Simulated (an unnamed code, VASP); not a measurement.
# AlFe: VASP beside the unnamed code

Aim: how closely do two programs agree when they are given the same cell, functional and k mesh? The cell is taken from a series of runs on this material, whose earlier steps may have relaxed, scaled, displaced or heated it; both programs get it as it stands.

Calculated with the unnamed code; plane waves, with VASP 6.6.1 beside it; BLYP.

## 1. The structure

It takes space group Pm-3m (No. 221, cubic). The conventional cell has a = 2.910 Å, b = 2.910 Å, c = 2.910 Å, α = 90.00°, β = 90.00°, γ = 90.00°. Nearest to Al lie 8 Fe at 2.52 Å. Fe has 8 Al at 2.52 Å nearest. Farther neighbours are not listed.

## 2. The unnamed code: relaxation of cell and atoms, BLYP

The unnamed code runs on its default PAW (the set named soft_2) files.

The relaxed volume is the usual yardstick between codes: in a stiff, nearly cubic crystal its relative difference is about their pressure difference at one cell divided by the bulk modulus.

Contents of input.yaml:

```yaml
crystal:
  lattice:
    - [2.91, 0.0, 0.0]
    - [0.0, 2.91, 0.0]
    - [0.0, 0.0, 2.91]
  atoms:
    - { symbol: Al, position: [0.0, 0.0, 0.0] }
    - { symbol: Fe, position: [0.5, 0.5, 0.5], spin: 4.0 }
kpoints:
  mp_grid: { grid: [12, 12, 12] }
hamiltonian:
  xc: blyp
scf:
  occupations: { method: gaussian, width: 0.1 }
output:
  forces: true
  stress: true
  eigenvalues: true
  populations: true
  write_density: true
  write_potential: true
  elf: true
  volumetric_format: npy
magnetization:
  spin_polarized: true
relax:
  adjacent_minimum: "off"
  f_tol: 0.005
  max_steps: 60
  cell: { stress_tol: 0.03 }
```

Started as:

```bash
$ dft run input.yaml --threads 4 --pin off --max-ram 8192MiB --backend cpu --events-out ev --progress --plain --runs-dir out
```

Numbers of over 12 decimals in the logs are rounded to 6 here.

Output:

```text
Engine: dft, aarch64-unknown-linux-gnu
Pseudopotentials: kind: paw
Pseudopotential: Al, paw, valence charge 3, recommended cutoff 420 eV (normal), Al.paw
Pseudopotential: Fe, paw, valence charge 16, recommended cutoff 420 eV (normal), Fe.paw
Functional definition: BLYP
  parameter beta = 0.0042
  parameter a = 0.04918
  parameter b = 0.132
  parameter c = 0.2533
  parameter d = 0.349
  exchange = b88_x(beta = beta)
  correlation = lyp_c(a = a, b = b, c = c, d = d)
Crystal: 2 atoms, lattice volume = 24.642 Å³
Basis set: ecut = 420 eV, 461 PW (Γ), exchange–correlation on 40×40×40 points (8 copies of the dense FFT grid, shifted against one another)
Bands: 16, of which v1, the nominal top of the filled ones, is band 10 counted from 1 (9 counted from 0)
Symmetry: 48 space group operations
Space group: Pm-3m (ITA 221), of the structure as read, at distance tolerance 2.9e-5 Å
Magnetic group: BNS 221.92 (UNI 1594), of the structure as read, at distance tolerance 2.9e-5 Å
k-points: 84 of 1728
Non-local potential: Al, projectors of the file, l = 0: 2, l = 1: 2, l = 2: 1
Non-local potential: Fe, projectors of the file, l = 0: 3, l = 1: 2, l = 2: 3, l = 3: 1
PAW form: soft (Blöchl's): semilocal exchange-correlation on the pseudo side does not see the compensation charge
PAW frozen core: Al, regenerated for the run's functional, and the local potential with it (the file was generated under x = pbe(κ = 0.804, μ = 0.219515), c = pbe(β = 0.066725))
PAW frozen core: Fe, regenerated for the run's functional, and the local potential with it (the file was generated under x = pbe(κ = 0.804, μ = 0.219515), c = pbe(β = 0.066725))
PAW one-centre angular grid: Al, 110 points (default); XC on 64 Gauss nodes
PAW one-centre angular grid: Fe, 590 points (default); XC on 64 Gauss nodes
Initial density: superposition of atomic densities (chi_scale 0.1, normalization cell)
Starting moments: Σ|m| = 4 μB on 1 of 2 sites
Initial wavefunctions: pseudopotential atomic-orbital guess
Functional: x = b88, c = lyp
SCF iter   1: F=—  HF=-5027.292870 eV  |F-HF|=—  |Δ(HF+E_count)|=         —  Δρ=9.02e-2 (↑9.02e-2 ↓3.93e-2)  dr2=7.54e-1  dr2_m=8.47e-1  M=2.716 μB ∫|m|=3.080 μB  β_m=0.30  ethr=3.10e-3  ⟨swp⟩=4.4  Hψ=11889  notcnv=0
Mixer restart at iter 1: flushing history
preconditioner: auto → none  [metal: Δε(μ)=0.015 eV  Ē_g=10.347 eV  σ=0.100 eV  W_gap=0.08  n_scr=6 (ndim 8)  ℏωp=24.8 eV  f_vac=0.000  D(μ)=2.29/eV (n_scr^D=26)  sad-step TF]
SCF iter   2: F=—  HF=-5027.366399 eV  |F-HF|=—  |Δ(HF+E_count)|=   7.35e-2  Δρ=5.64e-2 (↑5.64e-2 ↓5.17e-2)  dr2=1.10e-1  dr2_m=6.38e-1  M=2.532 μB ∫|m|=2.938 μB  β_m=0.60  ethr=3.10e-3  ⟨swp⟩=2.0  Hψ=4845  notcnv=0  defer=238
SCF iter   3: F=—  HF=-5029.972815 eV  |F-HF|=—  |Δ(HF+E_count)|=         —  Δρ=2.00e-1 (↑2.00e-1 ↓1.37e-1)  dr2=7.41e-1  dr2_m=6.32e0  M=0.868 μB ∫|m|=1.063 μB  β_m=1.00  ethr=5.79e-4  ⟨swp⟩=2.9  Hψ=5357  notcnv=0  defer=245
Mixer restart at iter 3: flushing history
SCF iter   4: F=—  HF=-5031.463868 eV  |F-HF|=—  |Δ(HF+E_count)|=    1.49e0  Δρ=1.52e-1 (↑1.43e-1 ↓1.52e-1)  dr2=1.68e1  dr2_m=1.11e-2  M=0.783 μB ∫|m|=0.973 μB  β_m=0.60  ethr=2.63e-4  ⟨swp⟩=3.8  Hψ=8489  notcnv=0  defer=266
SCF iter   5: F=—  HF=-5039.968236 eV  |F-HF|=—  |Δ(HF+E_count)|=    8.50e0  Δρ=3.26e-1 (↑3.26e-1 ↓2.05e-1)  dr2=5.32e1  dr2_m=8.73e-1  M=0.187 μB ∫|m|=0.290 μB  β_m=0.40  ethr=2.63e-4  ⟨swp⟩=4.8  Hψ=10007  notcnv=0  defer=277  recentre
SCF iter   6: F=—  HF=-5029.301092 eV  |F-HF|=—  |Δ(HF+E_count)|=    1.07e1  Δρ=1.15e-2 (↑1.15e-2 ↓5.25e-3)  dr2=5.99e-3  dr2_m=1.37e-2  M=0.714 μB ∫|m|=0.838 μB  β_m=0.48  ethr=2.63e-4  ⟨swp⟩=4.1  Hψ=9805  notcnv=0  defer=285
SCF iter   7: F=—  HF=-5029.301937 eV  |F-HF|=—  |Δ(HF+E_count)|=   8.45e-4  Δρ=1.21e-2 (↑1.28e-3 ↓1.21e-2)  dr2=3.34e-2  dr2_m=8.04e-3  M=0.692 μB ∫|m|=0.808 μB  β_m=0.58  ethr=3.15e-5  ⟨swp⟩=2.0  Hψ=6391  notcnv=0  defer=284
SCF iter   8: F=—  HF=-5029.308508 eV  |F-HF|=—  |Δ(HF+E_count)|=   6.57e-3  Δρ=4.88e-3 (↑2.06e-3 ↓4.88e-3)  dr2=1.58e-3  dr2_m=2.37e-3  M=0.656 μB ∫|m|=0.756 μB  β_m=0.79  ethr=3.15e-5  ⟨swp⟩=2.2  Hψ=4948  notcnv=0  defer=284
SCF iter   9: F=—  HF=-5029.307057 eV  |F-HF|=—  |Δ(HF+E_count)|=   1.45e-3  Δρ=1.80e-3 (↑9.09e-4 ↓1.80e-3)  dr2=3.10e-4  dr2_m=3.16e-4  M=0.651 μB ∫|m|=0.748 μB  β_m=0.88  ethr=8.32e-6  ⟨swp⟩=2.7  Hψ=4332  notcnv=0  defer=283
SCF iter  10: F=—  HF=-5029.306911 eV  |F-HF|=—  |Δ(HF+E_count)|=   1.46e-4  Δρ=1.03e-3 (↑5.33e-4 ↓1.03e-3)  dr2=1.02e-4  dr2_m=1.04e-4  M=0.650 μB ∫|m|=0.746 μB  β_m=0.94  ethr=1.63e-6  ⟨swp⟩=1.5  Hψ=2936  notcnv=0  defer=283
SCF iter  11: F=—  HF=-5029.306846 eV  |F-HF|=—  |Δ(HF+E_count)|=   6.50e-5  Δρ=1.10e-4 (↑1.10e-4 ↓4.91e-5)  dr2=4.53e-6  dr2_m=3.05e-7  M=0.649 μB ∫|m|=0.744 μB  β_m=0.97  ethr=5.38e-7  ⟨swp⟩=2.5  Hψ=4188  notcnv=0  defer=283
[...]
SCF iter   9: F=-5029.308329 eV  HF=-5029.308330 eV  |F-HF|=3.57e-8  |Δ(HF+E_count)|=   5.81e-8  Δρ=8.38e-6 (↑4.73e-6 ↓8.38e-6)  dr2=3.88e-8  dr2_m=9.28e-10  M=0.641 μB ∫|m|=0.734 μB  ethr=1.02e-10  ⟨swp⟩=4.5  Hψ=12391  notcnv=0
SCF 2 converged in 9 iterations: F = -5029.308329 eV  dr2 = 3.88e-8
relax step   2: F+E_penalty+E_count = -5029.30832950 eV  Δ(F+E_penalty+E_count) = -1.478e-3 eV  max|allowed force component| = 5.259e-30 eV/Å  Δτ_max = 0.0000 Å  P = -0.621 GPa  Ω = 24.461 Å³  energy of the carried Pulay correction = +1.188e-4 eV  (9 SCF iters, dr2 threshold 2.00e-7 eV, accepted)
[...]
relax step   3: F+E_penalty+E_count = -5029.30857636 eV  Δ(F+E_penalty+E_count) = -2.469e-4 eV  max|allowed force component| = 3.675e-29 eV/Å  Δτ_max = 0.0000 Å  P = +0.014 GPa  Ω = 24.364 Å³  energy of the carried Pulay correction = +1.823e-4 eV  (7 SCF iters, dr2 threshold 2.00e-7 eV, accepted)
[...]
relax step   4: F+E_penalty+E_count = -5029.30840310 eV  Δ(F+E_penalty+E_count) = +1.733e-4 eV  max|allowed force component| = 1.282e-29 eV/Å  Δτ_max = 0.0000 Å  P = -0.002 GPa  Ω = 24.364 Å³  stress off target by 1.89e-3 GPa  SCF on the basis re-selected at this cell (its energy is not comparable with the rows above)  (10 SCF iters)
basis re-selected at this cell: Δ(F+E_penalty+E_count) = +1.733e-4 eV, ΔP = -0.016 GPa vs the last step (what re-selecting the basis moved, of the pressure what is left beyond the Pulay correction that the steps carried, after the strain that the cell walked since its last selection, with what the two solves' SCF thresholds leave and, on support functions, any second-order correction that the steps lacked; it is no m [...]
SCF converged after 10 iterations
Magnetization: 0.6368 μB (9.8184 up, 9.1816 down)
Absolute magnetization: 0.7286 μB (∫|ρ↑−ρ↓|, with the PAW one-centre terms)
Spin contamination: 0.0066 ħ² per cell (⟨S²⟩ above its minimum at these occupations)
Per-site moments (μB) at R_I (Å): [(-0.024865, 1.035631), (0.666948, 1.035631)]
Free energy (F): -5029.308403 eV
Harris-Foulkes:  -5029.308403 eV  (|F-HF|=1.82e-12)
Internal energy: -5029.297783 eV  (E = F + TS)
E sigma→0 (E₀):  -5029.303093 eV
Entropy (-TS):   -0.010620 eV (-5.310 meV/atom)
Fermi energy:    14.103532 eV
--- Per-component energies (eV) ---
  E_band       = -244.460483
  E_kinetic    = 381.609026
  E_local      = -2776.209960  (includes V_loc(G=0)·N_el)
  E_nonlocal   = 225.288873
  E_hartree    = 1203.038791
  E_xc         = -156.481759
  E_vxc        = -179.191871  (∫ρ·V_xc dr)
  E_paw        = -1848.032817  (= ΣΔE_a)
  E_vpaw       = -302.035028  (= ΣTr[D̂ρ^β])
  E_aug_tail   = 0.000875  (compensation charges beyond the density's cutoff)
  E_ewald      = -2058.532828
  E_core_change = 0.022016  (= ΣΔE_core)
  E_smearing   = -0.010620  (= −TS)
  E_closure    = 0.000000  (closes the sum)
  Σ components = -5029.308403   (vs F -5029.308403, Δ=0.00e0)
--- Forces (eV/Å), atoms counted from 1 ---
  atom   1  Al     0.00000000     0.00000000     0.00000000
  atom   2  Fe     0.00000000    -0.00000000    -0.00000000
  max |Σ_I F_I| component: 2.48e-29 eV/Å
--- Stress (GPa, compression-positive) ---
       -0.001886      -0.000000       0.000000
       -0.000000      -0.001886       0.000000
        0.000000       0.000000      -0.001886
  P = ⅓ Tr σ = -0.0019 GPa (-0.019 kbar)
--- Band table (eV; the first three rows and the last of 168) ---
  k-point 0 ↑: bands = [... 6 lower, 11.7748, 13.7381, 13.7381, 13.7381, 20.3102, 20.3102, 20.3102, 23.4433, ... 2 higher]
  k-point 1 ↑: bands = [... 6 lower, 11.8113, 13.6638, 13.6638, 13.7459, 19.2842, 20.4936, 20.4936, 23.4114, ... 2 higher]
  k-point 2 ↑: bands = [... 6 lower, 11.9132, 13.4732, 13.4732, 13.7674, 17.6277, 21.0132, 21.0132, 23.3189, ... 2 higher]
  k-point 83 ↓: bands = [... 6 lower, 11.0000, 15.1113, 15.1113, 17.2098, 17.2098, 17.2098, 17.8953, 20.3351, ... 2 higher]
--- Relaxed structure (3 steps of the walk, 3 accepted, 1 SCFs on fresh bases) ---
  F+E_penalty+E_count = -5029.30840310 eV   max|allowed force component| = 1.282e-29 eV/Å   (the final SCF, on the basis selected at the relaxed cell)
  cell:  # Å, volume = 24.3641 Å³
    - [2.899014, 0, 0]
    - [0, 2.899014, 0.0]
    - [0, 0.0, 2.899014]
  atoms:
    - { symbol: Al, position: [0, 0, 0] }
    - { symbol: Fe, position: [0.500000, 0.500000, 0.500000] }
--- Löwdin populations: 2 sites ---
  site symbol       q [e]    m [muB]
     0     Al      3.1306    -0.0526
     1     Fe     15.7204     0.6899
  spilling = 0.007842 (of n_electrons = 19.000000)
```

It took 7.9 s on 4 threads of Arm Neoverse V1, shared host; peak memory 0.36 GiB.

In the SCF lines HF is the Harris–Foulkes energy and dr2 the Hartree energy of the density residual, in eV; the loop may stop once dr2 is under the threshold and the program's other checks hold. Hψ counts applications of the Hamiltonian.

(Continued in part 2 of 2.)

[Lines on the potential files, build, host, timing and source positions are cut from VASP's logs without a mark.]

[Logs are printed without paths, hosts, clocks, repeated set-up lines and the standing remarks that a program may print on its own settings, such as how far it seeks lower states.]

[Hosts, paths, dates, database ids (printed as entryN), source tags and the programs' standing remarks are cut or masked in the printed files.]

[VASP runs that did not converge can be left out without a line of their own.]
